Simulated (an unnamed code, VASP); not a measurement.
**Cross-check of BeTe between VASP and the unnamed code**

Wanted: the spread between two codes on one cell, functional and k mesh. The cell is taken from a series of VASP runs on this material, whose earlier steps may have relaxed, scaled or displaced it; both programs get it as it stands. Other levels of theory on this material are compared in a session of their own.

Program: the unnamed code. Level of theory: plane waves, with VASP 6.6.1 beside it; band structure at PBE and band structure at r2SCAN, spin-orbit coupling. Results are calculated unless marked as measured.

## 1. The structure

It takes space group F-43m (No. 216, cubic). Conventional cell: a = 5.540 Å, b = 5.540 Å, c = 5.540 Å, α = 90.00°, β = 90.00°, γ = 90.00°. Te has 4 Be at 2.40 Å nearest. Be has 4 Te at 2.40 Å nearest. Farther neighbours and most contacts between anions are not listed.

## 2. The unnamed code: band structure, PBE

The unnamed code runs on its default PAW (the set named soft_2) files.

The same path points are solved in both programs, so levels can be compared one by one.

Contents of input.yaml:

```yaml
crystal:
  lattice:
    - [0.0, 2.77, 2.77]
    - [2.77, 0.0, 2.77]
    - [2.77, 2.77, 0.0]
  atoms:
    - { symbol: Te, position: [0.75, 0.75, 0.75] }
    - { symbol: Be, position: [0.0, 0.0, 0.0] }
hamiltonian:
  xc: pbe
  pseudopotentials: { kind: paw }
kpoints:
  mp_grid: { grid: [6, 6, 6] }
  band_path:
    path:
      - [0.0, 0.0, 0.0]
      - [0.16667, 0.0, 0.16667]
      - [0.33333, 0.0, 0.33333]
      - [0.5, 0.0, 0.5]
      - [0.5, 0.08333, 0.58333]
      - [0.5, 0.19444, 0.69444]
      - [0.5, 0.25, 0.75]
      - [0.45833, 0.29167, 0.75]
      - [0.40278, 0.34722, 0.75]
      - [0.375, 0.375, 0.75]
      - [0.20833, 0.20833, 0.41667]
      - [0.08333, 0.08333, 0.16667]
      - [0.0, 0.0, 0.0]
      - [0.22222, 0.22222, 0.22222]
      - [0.38889, 0.38889, 0.38889]
      - [0.51389, 0.47222, 0.51389]
      - [0.55556, 0.38889, 0.55556]
      - [0.61111, 0.27778, 0.61111]
      - [0.61111, 0.25, 0.63889]
      - [0.56944, 0.25, 0.68056]
      - [0.51389, 0.25, 0.73611]
      - [0.5, 0.27778, 0.72222]
      - [0.5, 0.38889, 0.61111]
      - [0.5, 0.47222, 0.52778]
      - [0.48611, 0.48611, 0.52778]
      - [0.43056, 0.43056, 0.63889]
      - [0.38889, 0.38889, 0.72222]
      - [0.59722, 0.19444, 0.59722]
      - [0.55556, 0.11111, 0.55556]
      - [0.5, 0.0, 0.5]
    npoints: 1
scf:
  occupations: { method: gaussian, width: 0.03 }
  n_extra_bands: 7
output:
  forces: true
  stress: true
  eigenvalues: true
```

Launch:

```
dft run input.yaml --threads 2 --pin off --max-ram 4608MiB --backend cpu --events-out ev --progress --plain --runs-dir out
```

Numbers of over 12 decimals in the logs are rounded to 6 here.

Output:

```text
scf.n_extra_bands = 7 over 9 filled bands (N_el = 18.0): the run solves 16 bands
Engine: dft, x86_64-unknown-linux-gnu
Pseudopotentials: kind: paw
Pseudopotential: Te, paw, valence charge 16, recommended cutoff 420 eV (normal), Te.paw
Pseudopotential: Be, paw, valence charge 2, recommended cutoff 420 eV (normal), Be.paw
Functional definition: PBE
  parameter kappa = 0.804
  parameter beta = 0.066725
  exchange = pbe_x(kappa = kappa, mu = beta*pi^2/3)
  correlation = pbe_c(beta = beta)
Crystal: 2 atoms, lattice volume = 42.508 Å³
Basis set: ecut = 420 eV, 869 PW (Γ), exchange–correlation on 54×54×54 points (8 copies of the dense FFT grid, shifted against one another)
Bands: 16, of which v1, the nominal top of the filled ones, is band 9 counted from 1 (8 counted from 0)
Symmetry: 24 space group operations
Space group: F-43m (ITA 216), of the structure as read, at distance tolerance 3.5e-5 Å
k-points: 16 of 216 (time reversal used)
Non-local potential: Te, projectors of the file, l = 0: 2, l = 1: 2, l = 2: 2, l = 3: 2
Non-local potential: Be, projectors of the file, l = 0: 2, l = 1: 2, l = 2: 1
PAW form: soft (Blöchl's): semilocal exchange-correlation on the pseudo side does not see the compensation charge
PAW one-centre angular grid: Te, 590 points (default); XC on 64 Gauss nodes
PAW one-centre angular grid: Be, 110 points (default); XC on 64 Gauss nodes
Initial density: superposition of atomic densities (neutral atoms: chi_scale 0, normalization atom), corrected by the library's trained network
Initial wavefunctions: pseudopotential atomic-orbital guess
Functional: x = pbe(κ = 0.804, μ = 0.219515), c = pbe(β = 0.066725)
SCF iter   1: F=—  HF=-7073.401780 eV  |F-HF|=—  |Δ(HF+E_count)|=         —  Δρ=5.98e-4  dr2=1.55e-4  ethr=1.77e-3  ⟨swp⟩=6.3  Hψ=1581  notcnv=0  defer=2
preconditioner: auto → none  [insulator: Δε(μ)=1.864 eV  Ē_g=12.928 eV  σ=0.030 eV  W_gap=1.00  n_scr=14 (ndim 8)  ℏωp=16.1 eV  f_vac=0.007  D(μ)=0.00/eV (n_scr^D=0)  ε∞_Penn≈2.6]
SCF iter   2: F=—  HF=-7073.401639 eV  |F-HF|=—  |Δ(HF+E_count)|=   1.41e-4  Δρ=4.91e-4  dr2=1.52e-4  ethr=8.59e-7  ⟨swp⟩=2.3  Hψ=555  notcnv=0  defer=13
SCF iter   3: F=—  HF=-7073.401584 eV  |F-HF|=—  |Δ(HF+E_count)|=   5.43e-5  Δρ=2.75e-4  dr2=3.31e-5  ethr=8.42e-7  ⟨swp⟩=2.0  Hψ=345  notcnv=0  defer=13
SCF iter   4: F=—  HF=-7073.401600 eV  |F-HF|=—  |Δ(HF+E_count)|=   1.55e-5  Δρ=1.51e-4  dr2=3.29e-6  ethr=1.84e-7  ⟨swp⟩=2.6  Hψ=351  notcnv=0  defer=13
SCF iter   5: F=—  HF=-7073.401636 eV  |F-HF|=—  |Δ(HF+E_count)|=   3.61e-5  Δρ=2.26e-4  dr2=3.13e-5  ethr=1.83e-8  ⟨swp⟩=2.7  Hψ=395  notcnv=0  defer=13
SCF iter   6: F=—  HF=-7073.401624 eV  |F-HF|=—  |Δ(HF+E_count)|=   1.14e-5  Δρ=1.24e-4  dr2=9.39e-6  ethr=1.83e-8  ⟨swp⟩=2.0  Hψ=358  notcnv=0  defer=13
SCF iter   7: F=—  HF=-7073.401620 eV  |F-HF|=—  |Δ(HF+E_count)|=   4.38e-6  Δρ=3.99e-5  dr2=9.63e-7  ethr=1.83e-8  ⟨swp⟩=2.0  Hψ=358  notcnv=0  defer=13
SCF iter   8: F=-7073.401620 eV  HF=-7073.401620 eV  |F-HF|=4.61e-8  |Δ(HF+E_count)|=   4.79e-7  Δρ=8.40e-6  dr2=4.29e-8  ethr=5.56e-10  ⟨swp⟩=6.5  Hψ=1294  notcnv=0
SCF 1 converged in 8 iterations: F = -7073.401620 eV  dr2 = 4.29e-8
  greatest PAW one-centre occupation: 0.998 electrons in one spin orbital (limit 2), on the Te atom at site 0 (counted from 0), in its partial waves of l = 2
NSCF: frozen V_eff on 30 k-points
SCF converged after 8 iterations
Free energy (F): -7073.401620 eV
Harris-Foulkes:  -7073.401620 eV  (|F-HF|=4.61e-8)
Internal energy: -7073.401620 eV  (E = F + TS)
E sigma→0 (E₀):  -7073.401620 eV
Fermi energy:    9.026820 eV
--- Per-component energies (eV) ---
  E_band       = -258.206705
  E_kinetic    = 201.235093
  E_local      = -1327.346529  (includes V_loc(G=0)·N_el)
  E_nonlocal   = -304.905941
  E_hartree    = 840.337840
  E_xc         = -143.949791
  E_vxc        = -124.913855  (∫ρ·V_xc dr)
  E_paw        = -4722.856286  (= ΣΔE_a)
  E_vpaw       = -382.942280  (= ΣTr[D̂ρ^β])
  E_aug_tail   = -0.000212  (compensation charges beyond the density's cutoff)
  E_ewald      = -1615.915793
  E_smearing   = -0.000000  (= −TS)
  E_closure    = 0.000000  (closes the sum)
  Σ components = -7073.401620   (vs F -7073.401620, Δ=0.00e0)
--- Forces (eV/Å), atoms counted from 1 ---
  atom   1  Te    -0.00000000     0.00000000    -0.00000000
  atom   2  Be    -0.00000000     0.00000000     0.00000000
  max |Σ_I F_I| component: 3.19e-16 eV/Å
--- Stress (GPa, compression-positive) ---
        4.323151      -0.000000      -0.000000
       -0.000000       4.323151       0.000000
       -0.000000       0.000000       4.323151
  P = ⅓ Tr σ = 4.3232 GPa (43.232 kbar)
--- Band table (eV; the first three rows and the last of 16) ---
  k-point 0: bands = [... 5 lower, -4.5389, 8.0955, 8.0955, 8.0955, 11.6800, 11.6800, 11.6800, 12.2896, ... 3 higher]
  k-point 1: bands = [... 5 lower, -4.2612, 6.0061, 7.6833, 7.6833, 11.6696, 12.2612, 12.2612, 14.1875, ... 3 higher]
  k-point 2: bands = [... 5 lower, -3.5582, 3.4054, 7.1054, 7.1054, 11.4192, 12.7294, 12.7294, 15.9563, ... 3 higher]
  k-point 15: bands = [... 5 lower, -2.4995, 3.0775, 4.4794, 4.7853, 11.7993, 12.3766, 15.6229, 15.9340, ... 3 higher]
```

It took 1.3 s on 2 threads of Intel Xeon 6975P-C (Granite Rapids), shared host; peak memory 0.33 GiB; 2 s of CPU time.

## 3. VASP: band structure, PBE

The same cell, functional, mesh and smearing now go to VASP, with its own data sets and cutoff.

Lines of VASP's logs that name or quote its potential files are left out.

Contents of INCAR:

```
SYSTEM = BeTe
PREC = Accurate
ENCUT = 350
EDIFF = 1E-06
NELM = 100
ISMEAR = 0
SIGMA = 0.03
LREAL = .FALSE.
ALGO = Normal
GGA = PE
NBANDS = 16
LORBIT = 11
LWAVE = .FALSE.
LCHARG = .FALSE.
KPAR = 4
```

Contents of POSCAR:

```
BeTe
1.0
    0.0000000000      2.7700000000      2.7700000000
    2.7700000000      0.0000000000      2.7700000000
    2.7700000000      2.7700000000      0.0000000000
Te Be
1 1
Direct
    0.7500000000      0.7500000000      0.7500000000
    0.0000000000      0.0000000000      0.0000000000
```

Contents of KPOINTS:

```
Automatic mesh
0
Gamma
6 6 6
0 0 0
```

Contents of KPOINTS_OPT:

```
Line mode
10
Line-mode
Reciprocal
  0.00000000   0.00000000   0.00000000 GAMMA
  0.50000000   0.00000000   0.50000000 X

  0.50000000   0.00000000   0.50000000 X
  0.50000000   0.25000000   0.75000000 W

  0.50000000   0.25000000   0.75000000 W
  0.37500000   0.37500000   0.75000000 K

  0.37500000   0.37500000   0.75000000 K
  0.00000000   0.00000000   0.00000000 GAMMA

  0.00000000   0.00000000   0.00000000 GAMMA
  0.50000000   0.50000000   0.50000000 L

  0.50000000   0.50000000   0.50000000 L
  0.62500000   0.25000000   0.62500000 U

  0.62500000   0.25000000   0.62500000 U
  0.50000000   0.25000000   0.75000000 W

  0.50000000   0.25000000   0.75000000 W
  0.50000000   0.50000000   0.50000000 L

  0.50000000   0.50000000   0.50000000 L
  0.37500000   0.37500000   0.75000000 K

  0.62500000   0.25000000   0.62500000 U
  0.50000000   0.00000000   0.50000000 X
```

The projector-augmented-wave data sets are Te and Be (PBE family, release 64).

Launch:

```
mpirun -np 4 vasp_std
```

Output:

```text
[banner, memory and clock lines left out]
running    4 mpi-ranks, on    1 nodes
 distrk:  each k-point on    1 cores,    4 groups
 distr:  one band on    1 cores,    1 groups

 POSCAR found type information on POSCAR TeBe
 POSCAR found :  2 types and       2 ions
 LDA part: xc-table for (Slater+PW92), standard interpolation
 POSCAR, INCAR and KPOINTS ok, starting setup
 FFT: planning ... GRIDC
 FFT: planning ... GRID_SOFT
 FFT: planning ... GRID
 WAVECAR not read
 entering main loop
       N       E                     dE             d eps       ncg     rms          rms(c)
DAV:   1     0.152536833917E+02    0.15254E+02   -0.25526E+03   512   0.295E+02
DAV:   2    -0.688736390844E+01   -0.22141E+02   -0.20609E+02   688   0.660E+01
DAV:   3    -0.774306947089E+01   -0.85571E+00   -0.85477E+00   648   0.127E+01
DAV:   4    -0.775249584008E+01   -0.94264E-02   -0.94258E-02   728   0.154E+00
DAV:   5    -0.775266779579E+01   -0.17196E-03   -0.17196E-03   664   0.203E-01    0.445E+00
DAV:   6    -0.761410217505E+01    0.13857E+00   -0.15089E-01   672   0.115E+00    0.264E+00
DAV:   7    -0.757504119710E+01    0.39061E-01   -0.10840E-01   672   0.107E+00    0.576E-01
DAV:   8    -0.757570496359E+01   -0.66377E-03   -0.67317E-03   616   0.352E-01    0.924E-02
DAV:   9    -0.757595061738E+01   -0.24565E-03   -0.38758E-04   656   0.826E-02    0.469E-02
DAV:  10    -0.757603135971E+01   -0.80742E-04   -0.91662E-05   584   0.379E-02    0.202E-02
DAV:  11    -0.757603141676E+01   -0.57045E-07   -0.25726E-06   720   0.658E-03
   1 F= -.75760314E+01 E0= -.75760314E+01  d E =-.229087E-16
 Start KPOINTS_OPT (optional k-point list driver)
k-point batch [1-16\100]
       N       E                     dE             ncg
DAV:   1     0.468922993335E+03   -0.23048E+04      512
DAV:   2     0.119141858643E+03   -0.34978E+03      704
DAV:   3     0.106039264026E+03   -0.13103E+02      696
DAV:   4     0.105898963494E+03   -0.14030E+00      648
DAV:   5     0.105896021839E+03   -0.29417E-02      728
DAV:   6     0.105895939331E+03   -0.82508E-04      656
DAV:   7     0.105895936702E+03   -0.26292E-05      736
DAV:   8     0.105895936632E+03   -0.69222E-07      544
[...]
k-point batch [97-100\100]
       N       E                     dE             ncg
DAV:   1     0.290276551265E+04   -0.91991E+03      128
DAV:   2     0.282192717624E+04   -0.80838E+02      168
DAV:   3     0.281916956554E+04   -0.27576E+01      176
DAV:   4     0.281913343435E+04   -0.36131E-01      176
DAV:   5     0.281913259070E+04   -0.84365E-03      176
DAV:   6     0.281913256565E+04   -0.25052E-04      168
DAV:   7     0.281913256480E+04   -0.85259E-06      168
```

Parts of OUTCAR (step 3):

```text
ion  position               nearest neighbor table
   1  0.750  0.750  0.750-   2 2.40   2 2.40   2 2.40   2 2.40
   2  0.000  0.000  0.000-   1 2.40   1 2.40   1 2.40   1 2.40

  LATTYP: Found a face centered cubic cell.
 ALAT       =     5.5400000000

 Subroutine GETGRP returns: Found 24 space group operations
 (whereof 24 operations were pure point group operations)

The static configuration has the point symmetry T_d .

 Found     16 irreducible k-points:

   k-points           NKPTS =     16   k-points in BZ     NKDIM =     16   number of bands    NBANDS=     16

   dimension x,y,z NGX =    24 NGY =   24 NGZ =   24
   dimension x,y,z NGXF=    48 NGYF=   48 NGZF=   48

   ENCUT  =  350.0 eV  25.72 Ry    5.07 a.u.   5.98  5.98  5.98*2*pi/ulx,y,z

   NELECT =       8.0000    total number of electrons

 k-points in reciprocal lattice and weights: Automatic mesh
   0.00000000  0.00000000  0.00000000       0.005
   0.16666667  0.00000000  0.00000000       0.037
   0.33333333  0.00000000  0.00000000       0.037
   0.50000000  0.00000000  0.00000000       0.019
   0.16666667  0.16666667  0.00000000       0.028
   0.33333333  0.16666667  0.00000000       0.111
   0.50000000  0.16666667  0.00000000       0.111
  -0.33333333  0.16666667  0.00000000       0.111
  -0.16666667  0.16666667  0.00000000       0.056
[...]
-0.33333333  0.33333333  0.16666667       0.111
  -0.33333333  0.50000000  0.16666667       0.056

 average (electrostatic) potential at core
       1 -88.2935       2 -34.2055

 E-fermi :   5.8318

 k-point     1 :       0.0000    0.0000    0.0000
  band No.  band energies     occupation
      1      -6.9683      2.00000
      2       5.6676      2.00000
      3       5.6676      2.00000
      4       5.6676      2.00000
      5       9.2287      0.00000
      6       9.2287      0.00000
      7       9.2287      0.00000
      8       9.8564      0.00000
      9      14.0508      0.00000
    ...

 k-point     2 :       0.1667    0.0000    0.0000
  band No.  band energies     occupation
      1      -6.6900      2.00000
      2       3.5727      2.00000
      3       5.2535      2.00000
      4       5.2535      2.00000
      5       9.2241      0.00000
      6       9.8089      0.00000
      7       9.8089      0.00000
      8      11.7498      0.00000
      9      14.6657      0.00000
    ...

 k-point     3 :       0.3333    0.0000    0.0000
  band No.  band energies     occupation
      1      -5.9852      2.00000
      2       0.9678      2.00000
      3       4.6738      2.00000
      4       4.6738      2.00000
      5       8.9753      0.00000
      6      10.2723      0.00000
      7      10.2723      0.00000
      8      13.5130      0.00000
      9      15.2494      0.00000
    ...

  Total        1.1981538      1.1981538      1.1981538     -0.0000000     -0.0000000      0.0000000
  in kB       45.1599926     45.1599926     45.1599926     -0.0000000     -0.0000000      0.0000000
  external PRESSURE =      45.1599926 kB  Pullay stress =       0.0000000 kB

  energy-cutoff  :      350.00
  volume of cell :       42.51
      direct lattice vectors                 reciprocal lattice vectors
     0.000000000  2.770000000  2.770000000    -0.180505415  0.180505415  0.180505415
     2.770000000  0.000000000  2.770000000     0.180505415 -0.180505415  0.180505415
     2.770000000  2.770000000  0.000000000     0.180505415  0.180505415 -0.180505415

 POSITION                                       TOTAL-FORCE (eV/Angst)
 -----------------------------------------------------------------------------------
      4.15500      4.15500      4.15500         0.000000     -0.000000     -0.000000
      0.00000      0.00000      0.00000        -0.000000      0.000000      0.000000
 -----------------------------------------------------------------------------------
    total drift:                               -0.000000     -0.000000     -0.000000

  FREE ENERGIE OF THE ION-ELECTRON SYSTEM (eV)
  ---------------------------------------------------
  free  energy   TOTEN  =        -7.5760314168 eV

  energy  without entropy=       -7.5760314168  energy(sigma->0) =       -7.57603142

 total charge
# of ion       s       p       d       tot
------------------------------------------
    1        1.330   2.170   0.037   3.538
    2        0.384   0.612   0.000   0.996
--------------------------------------------------
tot          1.715   2.782   0.037   4.534

[... 3 further parts left out ...]
```

The run ends at a pressure of 4.52 GPa.

## 4. Side by side

Known differences besides the potentials themselves: the data sets hold 18 valence electrons in the unnamed code (default PAW (the set named soft_2) files) and 8 in VASP; the cutoff is 420 eV in the unnamed code and 350 eV in VASP; VASP leaves aspherical gradient terms in its spheres out (LASPH is not set), the unnamed code keeps them. Total energies have different zeros and are not compared.

Both answers:

| quantity | unnamed code | VASP | difference |
| --- | --- | --- | --- |
| pressure (GPa) | 4.32 | 4.52 | -0.19 |
| gap over the path points (eV) | 1.863 | 1.845 | +0.018 |

Levels at points of the path, from each program's valence-band top (eV; 3 filled, then empty):

| k (reciprocal lattice) | unnamed code | VASP |
| --- | --- | --- |
| 0.000 0.000 0.000 | 0.00 0.00 0.00 3.58 3.58 3.58 | 0.00 0.00 0.00 3.56 3.56 3.56 |
| 0.167 0.000 0.167 | -1.73 -1.10 -1.10 2.97 5.23 5.23 | -1.74 -1.10 -1.10 2.95 5.21 5.21 |
| 0.333 0.000 0.333 | -4.16 -2.36 -2.36 2.18 3.45 8.04 | -4.16 -2.37 -2.37 2.16 3.43 7.99 |
| 0.500 0.000 0.500 | -5.38 -2.83 -2.83 1.86 2.61 10.07 | -5.39 -2.84 -2.84 1.84 2.59 10.02 |
| 0.500 0.083 0.583 | -5.28 -3.08 -3.01 2.38 3.08 9.35 | -5.29 -3.09 -3.02 2.37 3.06 9.32 |
| 0.500 0.194 0.694 | -4.92 -3.78 -3.38 4.26 4.77 6.85 | -4.93 -3.79 -3.39 4.24 4.74 6.83 |
| 0.500 0.250 0.750 | -4.80 -3.96 -3.44 5.33 5.54 5.68 | -4.81 -3.97 -3.45 5.31 5.50 5.66 |
| 0.458 0.292 0.750 | -4.87 -4.01 -3.17 4.17 5.47 6.52 | -4.88 -4.02 -3.18 4.15 5.44 6.49 |
| 0.403 0.347 0.750 | -4.98 -4.13 -2.51 2.84 5.34 7.77 | -4.99 -4.14 -2.52 2.82 5.31 7.73 |
| 0.375 0.375 0.750 | -4.99 -4.15 -2.39 2.64 5.32 8.10 | -5.01 -4.16 -2.40 2.62 5.29 8.05 |

Among the levels compared at these points, filled levels agree within 12 meV and empty ones within 51 meV.

[end of part 1 of 2]

[Lines on the potential files, build, host, timing and source positions are cut from VASP's logs without a mark.]

[Logs are printed without paths, hosts, clocks, repeated set-up lines and the standing remarks that a program may print on its own settings, such as how far it seeks lower states.]

[Hosts, paths, dates, database ids (printed as entryN), source tags and the programs' standing remarks are cut or masked in the printed files.]
